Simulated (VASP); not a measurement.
# KI in VASP: how settings move the PBE single point, part 2 of 2

VASP 6.6.1, plane waves, PAW; reference level PBE.

## (6) Try 4

INCAR reads:

```
SIGMA = 0.020000
EDIFF = 1.00e-07
GGA = PE
PREC = Accurate
IBRION = -1
ISIF = 2
ISMEAR = -1
NBANDS = 15
NSW = 0
LASPH = .TRUE.
LCHARG = .FALSE.
LWAVE = .FALSE.
LREAL = .FALSE.
NELM = 70
ENCUT = 150
```

KPOINTS reads:

```
KPOINTS created by Atomic Simulation Environment
0
Gamma
6 6 6
0 0 0
```

POSCAR reads:

```
K  I
 1.0000000000000000
     4.2910852517000002    0.0000000000000000    0.0000000000000000
     0.0000000000000000    4.5339606769999996    0.0000000000000000
     0.0000000000000000    0.0000000000000000    4.2910852517000002
 K   I
   1   1
Cartesian
  0.0000000000000000  0.0000000000000000  0.0000000000000000
  2.1455426258499997  2.2669803384999998  2.1455426258499997
```

The run is started by

```
> mpirun -np 1 vasp_std
```

Printed to the terminal (iteration lines stand in OSZICAR):

```text
POSCAR found type information on POSCAR K I
 POSCAR found :  2 types and       2 ions
 LDA part: xc-table for (Slater+PW92), standard interpolation
 POSCAR, INCAR and KPOINTS ok, starting setup
 FFT: planning ... GRIDC
 FFT: planning ... GRID_SOFT
 FFT: planning ... GRID
 WAVECAR not read
 entering main loop
```

OSZICAR:

```text
N       E                     dE             d eps       ncg     rms          rms(c)
DAV:   1     0.251480461167E+02    0.25148E+02   -0.34044E+03  1424   0.346E+02
DAV:   2    -0.436649692719E+01   -0.29515E+02   -0.28711E+02  1600   0.967E+01
DAV:   3    -0.548323082451E+01   -0.11167E+01   -0.11155E+01  1614   0.163E+01
DAV:   4    -0.549847681873E+01   -0.15246E-01   -0.15245E-01  1539   0.221E+00
DAV:   5    -0.549906809040E+01   -0.59127E-03   -0.59127E-03  1872   0.309E-01    0.731E+00
DAV:   6    -0.536256983967E+01    0.13650E+00   -0.11624E-01  1466   0.258E+00    0.417E+00
DAV:   7    -0.533811686742E+01    0.24453E-01   -0.14643E-01  1557   0.236E+00    0.101E+00
DAV:   8    -0.534083624350E+01   -0.27194E-02   -0.12717E-02  1256   0.702E-01    0.178E-01
DAV:   9    -0.534063819502E+01    0.19805E-03   -0.33002E-04  1629   0.117E-01    0.647E-02
DAV:  10    -0.534076229339E+01   -0.12410E-03   -0.33611E-04  1466   0.890E-02    0.414E-02
DAV:  11    -0.534076098443E+01    0.13090E-05   -0.28104E-05  1438   0.247E-02    0.142E-02
DAV:  12    -0.534076235413E+01   -0.13697E-05   -0.23114E-06  1564   0.808E-03    0.384E-03
DAV:  13    -0.534076238546E+01   -0.31335E-07   -0.21557E-08  1216   0.749E-04
   1 F= -.53407624E+01 E0= -.53407624E+01  d E =-.385077E-12
```

OUTCAR, selected sections:

```text
k-points           NKPTS =     40   k-points in BZ     NKDIM =     40   number of bands    NBANDS=     15

   NELECT =      16.0000    total number of electrons

   dimension x,y,z NGX =    18 NGY =   18 NGZ =   18
   dimension x,y,z NGXF=    36 NGYF=   36 NGZF=   36

  energy-cutoff  :      150.00
  volume of cell :       83.49
      direct lattice vectors                 reciprocal lattice vectors
     4.291085252  0.000000000  0.000000000     0.233041280  0.000000000  0.000000000
     0.000000000  4.533960677  0.000000000     0.000000000  0.220557713  0.000000000
     0.000000000  0.000000000  4.291085252     0.000000000  0.000000000  0.233041280

 k-points in reciprocal lattice and weights: KPOINTS created by Atomic Simulation Env
   0.00000000  0.00000000  0.00000000       0.005
   0.16666667  0.00000000  0.00000000       0.019
   0.33333333  0.00000000  0.00000000       0.019
   0.50000000  0.00000000  0.00000000       0.009
   0.00000000  0.16666667  0.00000000       0.009
   0.16666667  0.16666667  0.00000000       0.037
   0.33333333  0.16666667  0.00000000       0.037
   0.50000000  0.16666667  0.00000000       0.019
[... 32 more k-points ...]

 E-fermi :   1.1527

 k-point     1 :       0.0000    0.0000    0.0000
  band No.  band energies     occupation
      1     -29.2827      2.00000
      2     -12.5754      2.00000
      3     -12.5704      2.00000
      4     -12.5704      2.00000
      5     -10.4618      2.00000
      6       0.0090      2.00000
      7       0.3564      2.00000
      8       0.3564      2.00000
      9       3.8694      0.00000
     10       5.3655      0.00000
     11       5.5471      0.00000
     12       8.9112      0.00000
     13       8.9112      0.00000
     14       9.2988      0.00000
     15      10.7404      0.00000

 k-point     2 :       0.1667    0.0000    0.0000
  band No.  band energies     occupation
      1     -29.2809      2.00000
      2     -12.5759      2.00000
      3     -12.5563      2.00000
      4     -12.5376      2.00000
      5     -10.3991      2.00000
      6      -0.2652      2.00000
      7       0.0352      2.00000
      8       0.3849      2.00000
      9       4.3849      0.00000
     10       5.6283      0.00000
     11       6.1761      0.00000
     12       8.7895      0.00000
     13       9.0656      0.00000
     14       9.1454      0.00000
     15      10.1574      0.00000

 k-point     3 :       0.3333    0.0000    0.0000
  band No.  band energies     occupation
      1     -29.2785      2.00000
      2     -12.6530      2.00000
      3     -12.5268      2.00000
      4     -12.5227      2.00000
      5     -10.2714      2.00000
      6      -1.1584      2.00000
      7       0.0888      2.00000
      8       0.4431      2.00000
      9       5.2658      0.00000
     10       6.2228      0.00000
     11       7.3702      0.00000
     12       8.6368      0.00000
     13       8.6895      0.00000
     14       8.9985      0.00000
     15       9.4128      0.00000

[... the tables of k-points 4 to 40 left out ...]

  Total       -5.9809044     -6.7650269     -5.9809044     -0.0000000      0.0000000      0.0000000
  in kB     -114.7797850   -129.8279135   -114.7797850     -0.0000000      0.0000000      0.0000000
  external PRESSURE =    -119.7958278 kB  Pullay stress =       0.0000000 kB

 POSITION                                       TOTAL-FORCE (eV/Angst)
 -----------------------------------------------------------------------------------
      0.00000      0.00000      0.00000         0.000000      0.000000      0.000000
      2.14554      2.26698      2.14554         0.000000      0.000000      0.000000
 -----------------------------------------------------------------------------------
    total drift:                               -0.000000     -0.000000     -0.000000

  FREE ENERGIE OF THE ION-ELECTRON SYSTEM (eV)
  ---------------------------------------------------
  free  energy   TOTEN  =        -5.3407623855 eV

  energy  without entropy=       -5.3407623855  energy(sigma->0) =       -5.34076239
```

It took 6.6 s on 1 MPI rank of Intel Xeon Platinum 8488C, shared host; peak memory 0.12 GiB.

Changed: ENCUT = 150. The run ends normally. Against the reference the energy moves by +34.9 meV/atom; the pressure goes from -0.2 to -12.0 GPa, the gap on the mesh goes from 3.06 to 3.20 eV.

ENCUT lies far under what the datasets need, so the plane waves can't carry the valence orbitals. The result is off the reference.

Fix: raise ENCUT to the datasets' recommended value or above.

## (7) Comparison

What follows sums up all 2 parts.

| run | changed | ending | energy change (meV/atom) | pressure (GPa) | gap on the mesh (eV; negative: overlap) | electronic steps | time | usable |
| --- | --- | --- | --- | --- | --- | --- | --- | --- |
| ref. | – | converged | 0 | -0.2 | 3.06 | 13 | 32 s | yes |
| 1 | IVDW = 12, LMAXMIX = 4 | converged | – | -1.1 | 3.06 | 13 | 30 s | yes |
| 2 | ISMEAR = 1, SIGMA = 0.2, BMIX = 0.5 | converged | 0.1 | -0.2 | 3.06 | 13 | 33 s | no |
| 3 | ALGO = Fast | converged | 0.0 | -0.2 | 3.06 | 18 | 46 s | yes |
| 4 | ENCUT = 150 | converged | 34.9 | -12.0 | 3.20 | 13 | 6.6 s | no |

Of 4 altered inputs, 2 ended normally on a faulty or unsound input, 2 gave usable results.
